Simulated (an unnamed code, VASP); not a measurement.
# Cross-check of AlAs between VASP and the unnamed code, part 2 of 2

Aim: how closely do two programs agree when they are given the same cell, functional and k mesh? The cell is taken from a series of runs on this material, whose earlier steps may have relaxed, scaled, displaced or heated it; both programs get it as it stands.

VASP 6.6.1 and the unnamed code.

So far: Starting point; VASP: zone-centre phonons, PBE.

## 3. The unnamed code: zone-centre phonons, PBE

Level of this step: the unnamed code beside VASP: Kohn-Sham DFT, plane waves, PBE (unnamed code).

The unnamed code runs on its PAW soft_1 files.

The same cell, functional and mesh now go to the unnamed code, which takes its cutoff from its data sets.

Input file input.yaml:

```yaml
crystal:
  lattice:
    - [0.0575528166, 2.8642917118, 2.8642917118]
    - [2.8642917118, 0.0575528166, 2.8642917118]
    - [2.8642917118, 2.8642917118, 0.0575528166]
  atoms:
    - { symbol: Al, position: [-0.0014770792, -0.0014770792, -0.0014770792] }
    - { symbol: As, position: [0.7514770792, 0.7514770792, 0.7514770792] }
kpoints:
  mp_grid: { grid: [12, 12, 12] }
hamiltonian:
  xc: pbe
  pseudopotentials: { kind: paw, paw: { folder: soft_1 } }
scf:
  occupations: { method: fixed }
output:
  eigenvalues: true
phonons:
  method: dfpt
  dielectric: true
  rigid_motions: translations
```

On the command line:

```sh
> dft run input.yaml --threads 4 --pin off --max-ram 10240MiB --backend cpu --events-out ev --progress --plain --runs-dir out
```

Numbers of over 12 decimals in the logs are rounded to 6 here.

The program printed:

```text
Engine: dft, x86_64-unknown-linux-gnu
Pseudopotentials: kind: paw
Pseudopotential: Al, paw, valence charge 3, recommended cutoff 420 eV (normal), soft_1/Al.paw
Pseudopotential: As, paw, valence charge 15, recommended cutoff 420 eV (normal), soft_1/As.paw
Functional definition: PBE
  parameter kappa = 0.804
  parameter beta = 0.066725
  exchange = pbe_x(kappa = kappa, mu = beta*pi^2/3)
  correlation = pbe_c(beta = beta)
Crystal: 2 atoms, lattice volume = 45.582 Å³
Basis set: ecut = 420 eV, 905 PW (Γ), exchange–correlation on 60×60×60 points (8 copies of the dense FFT grid, shifted against one another)
Bands: 13, of which v1, the nominal top of the filled ones, is band 9 counted from 1 (8 counted from 0)
Symmetry: 6 space group operations
k-points: 476 of 1728 (irreducible under 2 space group operations, time reversal used)
Non-local potential: Al, projectors of the file, l = 0: 2, l = 1: 2, l = 2: 1
Non-local potential: As, projectors of the file, l = 0: 2, l = 1: 2, l = 2: 3, l = 3: 1
PAW form: soft (Blöchl's): semilocal exchange-correlation on the pseudo side does not see the compensation charge
PAW one-centre angular grid: Al, 110 points (default); XC on 64 Gauss nodes
PAW one-centre angular grid: As, 590 points (default); XC on 64 Gauss nodes
Initial density: superposition of atomic densities (chi_scale 0.1, normalization cell, long waves kept (reshape's long-wave potential 0.00 eV rms))
Initial wavefunctions: pseudopotential atomic-orbital guess
Functional: x = pbe(κ = 0.804, μ = 0.219515), c = pbe(β = 0.066725)
SCF iter   1: F=—  HF=-5394.734999 eV  |F-HF|=—  |Δ(HF+E_count)|=         —  Δρ=3.63e-2  dr2=6.77e-1  ethr=3.10e-3  ⟨swp⟩=4.6  Hψ=31824  notcnv=0  defer=818
preconditioner: auto → none  [insulator: Δε(μ)=1.724 eV  Ē_g=10.068 eV  n_scr=14 (ndim 8)  ℏωp=15.6 eV  f_vac=0.000  ε∞_Penn≈3.4]
SCF iter   2: F=—  HF=-5394.617263 eV  |F-HF|=—  |Δ(HF+E_count)|=   1.18e-1  Δρ=1.66e-2  dr2=9.36e-2  ethr=3.10e-3  ⟨swp⟩=2.1  Hψ=11208  notcnv=0  defer=871
SCF iter   3: F=—  HF=-5394.608425 eV  |F-HF|=—  |Δ(HF+E_count)|=   8.84e-3  Δρ=4.24e-3  dr2=9.42e-3  ethr=5.20e-4  ⟨swp⟩=3.0  Hψ=11488  notcnv=0  defer=888
SCF iter   4: F=—  HF=-5394.605705 eV  |F-HF|=—  |Δ(HF+E_count)|=   2.72e-3  Δρ=8.23e-4  dr2=1.63e-4  ethr=5.23e-5  ⟨swp⟩=2.0  Hψ=11431  notcnv=0  defer=947
SCF iter   5: F=—  HF=-5394.605753 eV  |F-HF|=—  |Δ(HF+E_count)|=   4.78e-5  Δρ=1.97e-4  dr2=7.01e-6  ethr=9.04e-7  ⟨swp⟩=2.2  Hψ=8436  notcnv=0  defer=947
SCF iter   6: F=—  HF=-5394.605759 eV  |F-HF|=—  |Δ(HF+E_count)|=   6.39e-6  Δρ=2.35e-5  dr2=1.27e-7  ethr=3.89e-8  ⟨swp⟩=2.0  Hψ=7558  notcnv=0
SCF iter   7: F=—  HF=-5394.605759 eV  |F-HF|=—  |Δ(HF+E_count)|=   2.79e-8  Δρ=1.64e-6  dr2=1.36e-9  ethr=7.07e-10  ⟨swp⟩=2.0  Hψ=10472  notcnv=0
SCF iter   8: F=-5394.605759 eV  HF=-5394.605759 eV  |F-HF|=1.82e-11  |Δ(HF+E_count)|=   1.65e-9  Δρ=2.87e-7  dr2=4.49e-11  ethr=1.00e-12  ⟨swp⟩=8.1  Hψ=37725  notcnv=0
SCF 1 converged in 8 iterations: F = -5394.605759 eV  dr2 = 4.49e-11
  greatest PAW one-centre occupation: 0.999 electrons in one spin orbital (limit 2), on the As atom at site 1 (counted from 0), in its partial waves of l = 2
NSCF: frozen V_eff on 5 k-points
DFPT response loops at Γ: preconditioner auto → none (the input reference at scf.mixing.eps_inf says where Resta's filter doesn't serve); β = 0.50; Broyden in place of MSR1
── the response to a field inside a basis, on 12×12×12 k-points: an SCF that follows is theirs, and a resumed run solves both again ──
Bands: 10, of which v1, the nominal top of the filled ones, is band 9 counted from 1 (8 counted from 0)
k-points: 182 of 1728 (time reversal used)
Initial density: handed on by an earlier stage of this run
Initial wavefunctions: pseudopotential atomic-orbital guess (no wavefunctions were taken with the density)
Eigensolver: Dense (182 Hₖ)
SCF iter   1: F=—  HF=-5394.604237 eV  |F-HF|=—  |Δ(HF+E_count)|=         —  Δρ=6.81e-5  dr2=7.47e-7  ethr=1.00e-1
preconditioner: auto → none  [insulator: Δε(μ)=1.442 eV  Ē_g=7.678 eV  n_scr=14 (ndim 8)  ℏωp=15.6 eV  f_vac=0.004  ε∞_Penn≈5.1]
SCF iter   2: F=—  HF=-5394.604238 eV  |F-HF|=—  |Δ(HF+E_count)|=   1.35e-6  Δρ=3.73e-5  dr2=2.49e-7  ethr=4.15e-9
SCF iter   3: F=-5394.604239 eV  HF=-5394.604239 eV  |F-HF|=3.89e-9  |Δ(HF+E_count)|=   5.58e-7  Δρ=7.92e-6  dr2=2.24e-8  ethr=1.38e-9
SCF 1 converged in 3 iterations: F = -5394.604239 eV  dr2 = 2.24e-8
DFPT response loops at Γ: mixed as the last ones told, above
WARN: field response: ε∞ stands inside a basis, on 12×12×12 points; the force constants stand on the 12×12×12 k-mesh, whose period is 13.77 times the interband length at k = (0.0000, 0.0000, 0.0000), direct gap 1.880 eV, under 14: take them and everything formed from them as unconverged, and compare with a denser kpoints.mp_grid
SCF converged after 8 iterations
Free energy (F): -5394.605759 eV
Harris-Foulkes:  -5394.605759 eV  (|F-HF|=1.82e-11)
Internal energy: -5394.605759 eV  (E = F + TS)
E sigma→0 (E₀):  -5394.605759 eV
Fermi energy:    6.145863 eV
--- Per-component energies (eV) ---
  E_band       = -271.889078
  E_kinetic    = 120.809575
  E_local      = -2383.959433  (includes V_loc(G=0)·N_el)
  E_nonlocal   = -383.165957
  E_hartree    = 1296.768701
  E_xc         = -108.293055
  E_vxc        = -103.179521  (∫ρ·V_xc dr)
  E_paw        = -2482.975456  (= ΣΔE_a)
  E_vpaw       = -115.931098  (= ΣTr[D̂ρ^β])
  E_aug_tail   = -0.000009  (compensation charges beyond the density's cutoff)
  E_ewald      = -1453.790123
  E_smearing   = -0.000000  (= −TS)
  E_closure    = 0.000000  (closes the sum)
  Σ components = -5394.605759   (vs F -5394.605759, Δ=0.00e0)
--- Band table (eV; the first three rows and the last of 476) ---
  k-point 0: bands = [... 5 lower, -5.7772, 5.8800, 6.1459, 6.1459, 8.0259, 10.1767, 10.4678, 10.4678]
  k-point 1: bands = [... 5 lower, -5.7080, 5.3257, 5.8458, 6.0636, 8.5193, 10.3580, 10.5587, 10.6047]
  k-point 2: bands = [... 5 lower, -5.5066, 4.0242, 5.6587, 5.8633, 8.7660, 10.6285, 10.8912, 11.3462]
  k-point 475: bands = [... 5 lower, -4.4627, 0.4473, 5.3876, 5.3876, 8.4504, 10.8983, 10.8983, 13.9534]
--- Phonons (Γ-DFPT): 2 representative perturbations + reference, on 476 of 1728 k-points (Σ response iterations 6) ---
  k mesh reduced under 2 symmetry operations, with k and −k counted as one. Each operation leaves every solved perturbation unchanged. A smaller set is not considered because the run solves the response to a homogeneous field
  ASR residual: 1.169e-4 → 0.000e0 eV/Å²; symmetrization residual: 1.213e-6 eV/Å²
  ASR residual per site (eV/Å²): 2.07e-5 1.17e-4
  Γ frequencies (cm⁻¹): 0.00 0.00 0.00 353.11 359.19 359.19
  ε∞ (high-frequency dielectric tensor):
        9.343052     0.088479     0.088479
        0.088479     9.343052     0.088479
        0.088479     0.088479     9.343052
  ε⁰ (static dielectric tensor: ions relaxed, cell fixed):
       11.303729     0.178334     0.178334
        0.178334    11.303729     0.178334
        0.178334     0.178334    11.303729
  ε⁰ − ε∞ (ionic part):
        1.960677     0.089855     0.089855
        0.089855     1.960677     0.089855
        0.089855     0.089855     1.960677
  softest optical mode at Γ: 353.11 cm⁻¹; the repairs (sum rule, projections) moved no ω² at Γ by more than (0.81 cm⁻¹)²
  Born effective charges Z* (e; rows j = field, columns β = displacement):
    site 0:
         2.14220    0.03616    0.03616
         0.03616    2.14220    0.03616
         0.03616    0.03616    2.14220
    site 1:
        -2.14220   -0.03616   -0.03616
        -0.03616   -2.14220   -0.03616
        -0.03616   -0.03616   -2.14220
  Z* charge neutrality: 2.755e-3 e pre-enforcement
  solved inside a basis spanned on kpoints, on 12×12×12 k-points, its susceptibility summed on 16×16×16: ε∞ is read to err by 3.3e-2, Z* by 1.8e-2 e (field_mesh: kpoints solves on kpoints); Z* is corrected for what the basis lacks
  optical modes at Γ without the LO–TO term, one row a degenerate level:
      ω (cm⁻¹)  modes    IR ((D/Å)²/amu)
        353.11      1             5.7034
        359.19      2            10.3166
  optical modes at Γ + LO–TO along q̂ = [1.0000, 0.0000, 0.0000]:
      ω (cm⁻¹)  modes    IR ((D/Å)²/amu)
        355.07      1             5.5468
        359.19      1             5.1583
        392.90      1             5.3150
  optical modes at Γ + LO–TO along q̂ = [0.0000, 1.0000, 0.0000]:
      ω (cm⁻¹)  modes    IR ((D/Å)²/amu)
        355.07      1             5.5468
        359.19      1             5.1583
        392.90      1             5.3150
  optical modes at Γ + LO–TO along q̂ = [0.0000, 0.0000, 1.0000]:
      ω (cm⁻¹)  modes    IR ((D/Å)²/amu)
        355.07      1             5.5468
        359.19      1             5.1583
        392.90      1             5.3150
```

It took 34 s on 4 threads of Intel Xeon Platinum 8375C at 2.90GHz (Ice Lake), shared host; peak memory 1.3 GiB.

The column dr2 measures how far the density is from self-consistency, as an energy; F and HF (Harris–Foulkes) agree once it is small.

## 4. Differences

Known differences besides the potentials themselves: fixed occupations in the unnamed code, narrow Gaussian smearing in VASP; VASP's response is taken on the typed mesh, the unnamed code refines its own for the field response alone; the data sets hold 18 valence electrons in the unnamed code (on its PAW soft_1 files) and 8 in VASP; the cutoff is 420 eV in the unnamed code and 500 eV in VASP. Total energies have different zeros and are not compared.

Both answers:

| quantity | unnamed code | VASP | difference |
| --- | --- | --- | --- |
| ε∞ xx | 9.34 | 9.41 | -0.70 % |
| ε∞ yy | 9.34 | 9.41 | -0.70 % |
| ε∞ zz | 9.34 | 9.41 | -0.70 % |
| Born charge of Al1 (mean of the diagonal) (e) | 2.14 | 2.13 | +0.02 |
| Born charge of As2 (mean of the diagonal) (e) | -2.14 | -2.13 | -0.02 |
| optical mode 1 (cm⁻¹) | 353.1 | 354.6 | -0.41 % |
| optical mode 2 to 3 (cm⁻¹) | 359.2 | 360.7 | -0.41 % |

Modes are paired by rising frequency, not by their patterns, so a pair may set unlike modes beside each other; they are those without the splitting of longitudinal modes.

## 5. What came out

- r.m.s. difference of the optical zone-centre modes, each program's sorted by frequency (zone-centre phonons, PBE): 1.5 cm⁻¹
- difference in ε∞ xx (zone-centre phonons, PBE): -0.7 %

In words: The r.m.s. difference of the optical zone-centre modes, each program's sorted by frequency is 1.5 cm⁻¹ (zone-centre phonons, PBE). The data sets hold unlike numbers of valence electrons (18 in the unnamed code and 8 in VASP), so part of the differences may come from the potentials. Among the rows given in per cent, the largest difference of the zone-centre phonons, PBE pair is in ε∞ xx, -0.7 %. Such differences can come from data sets, numerical settings and the points named under the comparisons, not from the functional's error against experiment.

[Lines on the potential files, build, host, timing and source positions are cut from VASP's logs without a mark.]

[Logs are printed without paths, hosts, clocks, repeated set-up lines and the standing remarks that a program may print on its own settings, such as how far it seeks lower states.]

[Hosts, paths, dates, database ids (printed as entryN), source tags and the programs' standing remarks are cut or masked in the printed files.]

[VASP runs that did not converge can be left out without a line of their own.]
